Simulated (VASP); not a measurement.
# NaCl (Fm-3m) in VASP: further runs

One crystal, NaCl, is run at these levels: PBEsol, LDA, PBE; tasks: single point.

Everything below comes from runs of VASP 6.6.1. Logs are shortened: lines on timing, memory, paths and dates and some standing lists are left out, and cuts for length are marked.

## (1) The structure

Symmetry: Fm-3m, No. 225, cubic system. Conventional cell: a = 5.620 Å, b = 5.620 Å, c = 5.620 Å, α = 90.00°, β = 90.00°, γ = 90.00°. Na (site symmetry m-3m) is surrounded by 6 Cl at 2.81 Å. Cl (site symmetry m-3m) has 6 Na at 2.81 Å as nearest neighbours.

## (2) Single point, PBEsol (strain hydro of +0.005)

Input file INCAR:

```
SYSTEM = NaCl
PREC = Accurate ; ENCUT = 520
EDIFF = 1E-7 ; ISMEAR = 0
SIGMA = 0.01 ; LREAL = .FALSE.
LASPH = .TRUE. ; NELM = 80
ALGO = Normal ; ISIF = 2
LWAVE = .FALSE. ; LCHARG = .FALSE.
GGA = PS ; NBANDS = 14
```

Input file KPOINTS:

```
regular mesh
0
G
  6 6 6
  0 0 0
```

Input file POSCAR:

```
NaCl
1.0
    0.0000000000      2.8240500000      2.8240500000
    2.8240500000      0.0000000000      2.8240500000
    2.8240500000      2.8240500000      0.0000000000
Na Cl
1 1
Direct
    0.0000000000      0.0000000000      0.0000000000
    0.5000000000      0.5000000000      0.5000000000
```

Potentials or basis: VASP PAW PBE potentials, release 64 (Na_pv, Cl).

Started as:

```bash
cat potpaw_PBE.64/Na_pv/POTCAR potpaw_PBE.64/Cl/POTCAR > POTCAR
mpirun -np 1 vasp_std > vasp.out
```

OUTCAR:

```text
SYSTEM = NaCl
   PREC = Accurate
   ENCUT = 520
   EDIFF = 1E-7
   ISMEAR = 0
   LREAL = .FALSE.
   LASPH = .TRUE.
   NELM = 80
   ISIF = 2
   GGA = PS

 ion  position               nearest neighbor table
   1  0.000  0.000  0.000-
   2  0.500  0.500  0.500-

  LATTYP: Found a face centered cubic cell.
 ALAT       =     5.6481000000

  Lattice vectors:

 A1 = (   0.0000000000,   2.8240500000,   2.8240500000)
 A2 = (   2.8240500000,   0.0000000000,   2.8240500000)
 A3 = (   2.8240500000,   2.8240500000,   0.0000000000)

Analysis of symmetry for initial positions (statically):
=====================================================================
 Subroutine PRICEL returns:
 Original cell was already a primitive cell.

 Routine SETGRP: Setting up the symmetry group for a
 face centered cubic supercell.

 Subroutine GETGRP returns: Found 48 space group operations
 (whereof 48 operations were pure point group operations)
 out of a pool of 48 trial point group operations.

The static configuration has the point symmetry O_h .

Analysis of symmetry for dynamics (positions and initial velocities):
=====================================================================
 Subroutine PRICEL returns:
 Original cell was already a primitive cell.

 Routine SETGRP: Setting up the symmetry group for a
 face centered cubic supercell.

 Subroutine GETGRP returns: Found 48 space group operations
 (whereof 48 operations were pure point group operations)
 out of a pool of 48 trial point group operations.

The dynamic configuration has the point symmetry O_h .

 Subroutine INISYM returns: Found 48 space group operations
 (whereof 48 operations are pure point group operations),
 and found     1 'primitive' translations

----------------------------------------------------------------------------------------

                                     Primitive cell

  volume of cell :      45.0451

  direct lattice vectors                    reciprocal lattice vectors
     0.000000000  2.824050000  2.824050000    -0.177050690  0.177050690  0.177050690
     2.824050000  0.000000000  2.824050000     0.177050690 -0.177050690  0.177050690
     2.824050000  2.824050000  0.000000000     0.177050690  0.177050690 -0.177050690

  length of vectors
     3.993809811  3.993809811  3.993809811     0.306660790  0.306660790  0.306660790

  position of ions in fractional coordinates (direct lattice)
     0.000000000  0.000000000  0.000000000
     0.500000000  0.500000000  0.500000000

  ion indices of the primitive-cell ions
   primitive index   ion index
                 1           1
                 2           2

----------------------------------------------------------------------------------------

 KPOINTS: regular mesh

Automatic generation of k-mesh.
 Grid dimensions read from file:
 generate k-points for:    6    6    6

 Generating k-lattice:

  Cartesian coordinates                     Fractional coordinates (reciprocal lattice)
    -0.029508448  0.029508448  0.029508448     0.166666667  0.000000000  0.000000000
     0.029508448 -0.029508448  0.029508448     0.000000000  0.166666667  0.000000000
     0.029508448  0.029508448 -0.029508448     0.000000000  0.000000000  0.166666667

  Length of vectors
     0.051110132  0.051110132  0.051110132

  Shift w.r.t. Gamma in fractional coordinates (k-lattice)
     0.000000000  0.000000000  0.000000000

 Subroutine IBZKPT returns following result:
 ===========================================

 Found     16 irreducible k-points:

 Following reciprocal coordinates:
            Coordinates               Weight
  0.000000  0.000000  0.000000      1.000000
  0.166667  0.000000  0.000000      8.000000
  0.333333  0.000000  0.000000      8.000000
  0.500000  0.000000  0.000000      4.000000
  0.166667  0.166667  0.000000      6.000000
  0.333333  0.166667  0.000000     24.000000
[... 8 lines left out ...]
 -0.333333  0.333333  0.166667     24.000000
 -0.333333  0.500000  0.166667     12.000000
   k-points           NKPTS =     16   k-points in BZ     NKDIM =     16   number of bands    NBANDS=     14
   number of dos      NEDOS =    301   number of ions     NIONS =      2
   total plane-waves  NPLWV =  27000
   dimension x,y,z NGX =    30 NGY =   30 NGZ =   30
   dimension x,y,z NGXF=    60 NGYF=   60 NGZF=   60
   ions per type =               1   1
   NGX,Y,Z   is equivalent  to a cutoff of  12.49, 12.49, 12.49 a.u.
   NGXF,Y,Z  is equivalent  to a cutoff of  24.98, 24.98, 24.98 a.u.
 SYSTEM =  NaCl
   PREC   = accura    normal or accurate (medium, high low for compatibility)
   ISTART =      0    job   : 0-new  1-cont  2-samecut
   ICHARG =      2    charge: 1-file 2-atom 10-const
   ISPIN  =      1    spin polarized calculation?
   LNONCOLLINEAR =      F non collinear calculations
   LSORBIT =      F    spin-orbit coupling
   LASPH  =      T    aspherical Exc in radial PAW
   ENCUT  =  520.0 eV  38.22 Ry    6.18 a.u.   7.43  7.43  7.43*2*pi/ulx,y,z
   NELM   =     80;   NELMIN=  2; NELMDL= -5     # of ELM steps
   EDIFF  = 0.1E-06   stopping-criterion for ELM
   LREAL  =      F    real-space projection
   EDIFFG = 0.1E-05   stopping-criterion for IOM
   NSW    =      0    number of steps for IOM
   IBRION =     -1    ionic relax: 0-MD 1-quasi-New 2-CG
   NFREE  =      0    steps in history (QN), initial steepest desc. (CG)
   ISIF   =      2    stress and relaxation
   ISYM   =      2    0-nonsym 1-usesym 2-fastsym
   POTIM  = 0.5000    time-step for ionic-motion
   TEBEG  =    0.0;   TEEND  =   0.0 temperature during run
   PSTRESS=    0.0 pullay stress
   NELECT =      14.0000    total number of electrons
   NUPDOWN=      -1.0000    fix difference up-down
   EMIN   =  10.00;   EMAX   =-10.00  energy-range for DOS
   EFERMI =   0.00;   METHOD = LEGACY
   ISMEAR =     0;   SIGMA  =   0.01  broadening in eV -4-tet -1-fermi 0-gaus
   EFERMI_NEDOS =   21; number of points for ismear=-14 and -15
   IALGO  =     38    algorithm
   IMIX   =      4    mixing-type and parameters
     AMIX     =   0.40;   BMIX     =  1.00
     AMIX_MAG =   1.60;   BMIX_MAG =  1.00
  volume/ion in A,a.u.               =      22.52       151.99
  Fermi-wavevector in a.u.,A,eV,Ry     =   1.108924  2.095563 16.731254  1.229713
  Thomas-Fermi vector in A             =   2.245457
   LORBIT       =      0    0 simple, 1 ext, 2 COOP (PROOUT), +10 PAW based schemes
   GGA     = PS    functional components
   LHFCALC =     F    Hartree Fock is set to
   AEXX    =    0.0000 exact exchange contribution
   IVDW    =     0    specifies the selected vdW correction
   LEPSILON=     F    determine dielectric tensor
   LRPA    =     F    only Hartree local field effects (RPA)
 non-spin polarized calculation
 Gauss-broadening in eV      SIGMA  =   0.01
  energy-cutoff  :      520.00
  volume of cell :       45.05
 maximum number of plane-waves:      1243
 NGX is ok and might be reduce to    30
   NGX = 15   NGY = 15   NGZ = 15

 number of electron      13.9999995 magnetization

 Free energy of the ion-electron system (eV)
  ---------------------------------------------------
  ext. energy  EPLUGINS =         0.00000000
  ---------------------------------------------------
  free energy    TOTEN  =        -6.99658048 eV

  energy without entropy =       -6.99658048  energy(sigma->0) =       -6.99658048

 E-fermi :  -0.7350     XC(G=0):  -8.3142

 val. band max:       -0.8097018371   @ k =   0.0000   0.0000   0.0000
 cond. band min:       4.1067751190   @ k =   0.0000   0.0000   0.0000
 fundamental gap:      4.9164769561
 Fermi energy:        -0.7350017399

 k-point     1 :       0.0000    0.0000    0.0000
  band No.  band energies     occupation
      1     -21.4689      2.00000
      2     -21.4689      2.00000
      3     -21.4689      2.00000
      4     -13.4438      2.00000
      5      -0.8097      2.00000
      6      -0.8097      2.00000
      7      -0.8097      2.00000
      8       4.1068      0.00000
      9      10.1837      0.00000
     10      10.1837      0.00000
     11      10.1837      0.00000
     12      12.3983      0.00000
     13      12.3983      0.00000
     14      13.7676      0.00000

 k-point     2 :       0.1667    0.0000    0.0000
  band No.  band energies     occupation
      1     -21.4764      2.00000
      2     -21.4694      2.00000
      3     -21.4694      2.00000
      4     -13.3621      2.00000
      5      -1.4256      2.00000
      6      -0.8796      2.00000
      7      -0.8796      2.00000
      8       4.9284      0.00000
      9       9.3582      0.00000
     10      10.4665      0.00000
     11      10.4665      0.00000
     12      12.0566      0.00000
     13      12.0566      0.00000
     14      14.9180      0.00000

 k-point     3 :       0.3333    0.0000    0.0000
  band No.  band energies     occupation
      1     -21.4914      2.00000
      2     -21.4705      2.00000
      3     -21.4705      2.00000
      4     -13.1915      2.00000
      5      -2.3697      2.00000
      6      -1.0127      2.00000
      7      -1.0127      2.00000
      8       6.0457      0.00000
      9       9.1078      0.00000
     10      10.2770      0.00000
     11      10.2770      0.00000
     12      13.1363      0.00000
     13      13.1363      0.00000
     14      14.2470      0.00000

 k-point     4 :       0.5000    0.0000    0.0000
  band No.  band energies     occupation
      1     -21.4988      2.00000
      2     -21.4711      2.00000
      3     -21.4711      2.00000
      4     -13.1023      2.00000
      5      -2.7674      2.00000
      6      -1.0763      2.00000
      7      -1.0763      2.00000
      8       6.2607      0.00000
      9       9.6556      0.00000
     10      10.0425      0.00000
     11      10.0425      0.00000
     12      13.9908      0.00000
     13      15.3285      0.00000
     14      15.3285      0.00000

 k-point     5 :       0.1667    0.1667    0.0000
  band No.  band energies     occupation
      1     -21.4758      2.00000
      2     -21.4709      2.00000
      3     -21.4709      2.00000
      4     -13.3385      2.00000
      5      -1.4454      2.00000
      6      -0.9761      2.00000
      7      -0.9761      2.00000
      8       5.2004      0.00000
      9       8.9073      0.00000
     10      10.8125      0.00000
     11      10.8125      0.00000
[... 140 lines left out ...]
 k-point    14 :       0.5000    0.3333    0.1667
  band No.  band energies     occupation
      1     -21.4887      2.00000
      2     -21.4779      2.00000
      3     -21.4735      2.00000
      4     -13.1047      2.00000
      5      -2.2952      2.00000
      6      -1.5669      2.00000
      7      -1.2391      2.00000
      8       7.4000      0.00000
      9       8.2025      0.00000
     10       8.8798      0.00000
     11      11.3649      0.00000
     12      12.6689      0.00000
     13      15.0780      0.00000
     14      15.7251      0.00000

 k-point    15 :      -0.3333    0.3333    0.1667
  band No.  band energies     occupation
      1     -21.4892      2.00000
      2     -21.4802      2.00000
      3     -21.4752      2.00000
      4     -13.0536      2.00000
      5      -2.3054      2.00000
      6      -1.8108      2.00000
      7      -1.3492      2.00000
      8       7.9158      0.00000
      9       8.2447      0.00000
     10       8.9839      0.00000
     11      10.9205      0.00000
     12      13.2790      0.00000
     13      14.6823      0.00000
     14      15.7950      0.00000

 k-point    16 :      -0.3333    0.5000    0.1667
  band No.  band energies     occupation
      1     -21.4864      2.00000
      2     -21.4802      2.00000
      3     -21.4788      2.00000
      4     -13.0413      2.00000
      5      -2.2717      2.00000
      6      -1.7366      2.00000
      7      -1.5354      2.00000
      8       7.4730      0.00000
      9       7.9065      0.00000
     10       9.5015      0.00000
     11      11.1095      0.00000
     12      14.1987      0.00000
     13      15.3274      0.00000
     14      15.4114      0.00000

------------------------ aborting loop because EDIFF is reached ----------------------------------------

  FORCE on cell =-STRESS in cart. coord.  units (eV):
  Direction    XX          YY          ZZ          XY          YZ          ZX
  --------------------------------------------------------------------------------------
  -------------------------------------------------------------------------------------
  Total       -0.1647808     -0.1647808     -0.1647808      0.0000000      0.0000000      0.0000000
  in kB       -5.8609763     -5.8609763     -5.8609763      0.0000000      0.0000000      0.0000000
  external PRESSURE =      -5.8609763 kB  Pullay stress =       0.0000000 kB

 VOLUME and BASIS-vectors are now :
 -----------------------------------------------------------------------------
  energy-cutoff  :      520.00
  volume of cell :       45.05
      direct lattice vectors                 reciprocal lattice vectors
     0.000000000  2.824050000  2.824050000    -0.177050690  0.177050690  0.177050690
     2.824050000  0.000000000  2.824050000     0.177050690 -0.177050690  0.177050690
     2.824050000  2.824050000  0.000000000     0.177050690  0.177050690 -0.177050690

 POSITION                                       TOTAL-FORCE (eV/Angst)
 -----------------------------------------------------------------------------------
      0.00000      0.00000      0.00000        -0.000000      0.000000      0.000000
      2.82405      2.82405      2.82405         0.000000     -0.000000     -0.000000
 -----------------------------------------------------------------------------------
    total drift:                               -0.000000      0.000000      0.000000

  FREE ENERGIE OF THE ION-ELECTRON SYSTEM (eV)
  ---------------------------------------------------
  free  energy   TOTEN  =        -6.9965804750 eV

  energy  without entropy=       -6.9965804750  energy(sigma->0) =       -6.99658048
```

Wall time 7.2 s (1 thread of Intel Xeon Platinum 8559C (Emerald Rapids), shared host); peak memory 0.16 GiB.

What came out:

* Free energy: -6.9966 eV
* Pressure: -0.6 GPa
* Band gap on the k mesh: 4.92 eV, direct

Levels at points of the mesh, in eV from the valence-band top:
```tsv
k point	band 4	band 5	band 6	band 7	band 8	band 9	band 10	band 11
(0.00, 0.00, 0.00)	-12.63	0.00	0.00	0.00	4.92	10.99	10.99	10.99
(0.50, 0.00, 0.00)	-12.29	-1.96	-0.27	-0.27	7.07	10.47	10.85	10.85
(0.50, 0.50, 0.00)	-12.24	-1.69	-0.61	-0.61	7.42	7.90	11.10	14.58
```

Caveat: the PAW data sets were made with another functional, which shifts forces and pressure a little.

## (3) Single point, LDA (strain trig of -0.005)

Input file INCAR:

```
SYSTEM = NaCl
PREC = Accurate ; ENCUT = 520
EDIFF = 1E-6 ; ISMEAR = 0
SIGMA = 0.01 ; LREAL = .False.
LASPH = .True. ; NELM = 80
ALGO = Normal ; ISIF = 2
LWAVE = .False. ; LCHARG = .False.
GGA = CA ; NBANDS = 14
```

Input file KPOINTS:

```
regular mesh
0
Gamma
  6 6 6
  0 0 0
```

Input file POSCAR:

```
NaCl
1.0
   -0.0281000000      2.7959500000      2.7959500000
    2.7959500000     -0.0281000000      2.7959500000
    2.7959500000      2.7959500000     -0.0281000000
Na Cl
1 1
Direct
    0.0000000000      0.0000000000      0.0000000000
    0.5000000000      0.5000000000      0.5000000000
```

Potentials or basis: VASP PAW LDA potentials, release 64 (Na_pv, Cl).

Started as:

```bash
cat potpaw_LDA.64/Na_pv/POTCAR potpaw_LDA.64/Cl/POTCAR > POTCAR
mpirun -np 1 vasp_std > vasp.out
```

Wall time 11 s (1 thread of Intel Xeon Platinum 8559C (Emerald Rapids), shared host); peak memory 0.15 GiB.

The run converged. Its results:

```yaml
Free_energy: -7.3626 eV
Pressure: -2.2 GPa
Band_gap_on_the_k_mesh: 4.70 eV, direct
```

Stress tensor (GPa, compression positive):
```
-2.20  0.12  0.12
 0.12 -2.20  0.12
 0.12  0.12 -2.20
```

Levels at points of the mesh, in eV from the valence-band top:
```csv
k point,band 3,band 4,band 5,band 6,band 7,band 8,band 9,band 10,band 11,band 12
"(0.00, 0.00, 0.00)",-20.80,-12.65,-0.06,-0.06,0.00,4.70,10.75,10.75,10.96,13.06
"(0.50, 0.00, 0.00)",-20.80,-12.28,-2.10,-0.32,-0.29,6.88,10.28,10.63,10.76,14.60
"(0.50, 0.50, 0.00)",-20.80,-12.23,-1.81,-0.70,-0.64,7.16,7.69,10.97,14.33,14.44
"(0.50, 0.50, 0.50)",-20.80,-12.27,-2.08,-0.35,-0.35,6.84,10.42,10.57,10.57,14.50
```

## (4) Single point, PBE, non-collinear spin, zero start, spin-orbit coupling

Input file INCAR:

```
SYSTEM = NaCl
PREC = Accurate
ENCUT = 520
EDIFF = 1E-6
ISMEAR = 0
SIGMA = 0.01
LREAL = .FALSE.
LASPH = .TRUE.
NELM = 150
ALGO = Normal
ISIF = 2
LWAVE = .FALSE.
LCHARG = .FALSE.
MAGMOM = 0 0 0 0 0 0
LORBIT = 11
LSORBIT = .TRUE.
GGA_COMPAT = .FALSE.
LORBMOM = .TRUE.
GGA = PE
NBANDS = 26
```

Input file KPOINTS:

```
regular mesh
0
G
  8 8 8
  0 0 0
```

Input file POSCAR:

```
NaCl
1.0
    0.0000000000      2.8100000000      2.8100000000
    2.8100000000      0.0000000000      2.8100000000
    2.8100000000      2.8100000000      0.0000000000
Na Cl
1 1
Direct
    0.0000000000      0.0000000000      0.0000000000
    0.5000000000      0.5000000000      0.5000000000
```

Potentials or basis: VASP PAW PBE potentials, release 64 (Na_pv, Cl).

Started as:

```bash
cat potpaw_PBE.64/Na_pv/POTCAR potpaw_PBE.64/Cl/POTCAR > POTCAR
mpirun -np 1 vasp_ncl > vasp.out
```

Wall time 51 s (1 thread of Intel Xeon Platinum 8559C (Emerald Rapids), shared host); peak memory 0.28 GiB.

Results (log left out):

```
Free energy                                           : -6.7737 eV
Pressure                                              : 1.0 GPa
Net moment                                            : 0.00 μB per cell
Valence electrons inside the program's atomic spheres : Na 6.02; Cl 5.18
```

Moments on the atoms (μB; x, y, z):
```
Na  0.00 0.00 0.00
Cl  0.00 0.00 0.00
```

## (5) The runs side by side

```tsv
level	potentials or basis	spin	cell	k mesh	gap on the mesh (eV)	pressure (GPa)
PBEsol	VASP PAW PBE potentials, release 64 (Na_pv, Cl)	off	strain hydro of +0.005	6 × 6 × 6	4.92	-0.6
LDA	VASP PAW LDA potentials, release 64 (Na_pv, Cl)	off	strain trig of -0.005	6 × 6 × 6	4.70	-2.2
PBE	VASP PAW PBE potentials, release 64 (Na_pv, Cl)	non-collinear, zero start, SOC	as given	8 × 8 × 8	-	1.0
```

Alike in all rows: task single point; cutoff (eV) 520; smearing gaussian 0.01 eV.

Caveats: the PAW data sets were made with another functional, which shifts forces and pressure a little (some runs).

Total energies depend on the potentials used, so only differences within one code and one set of settings carry meaning.
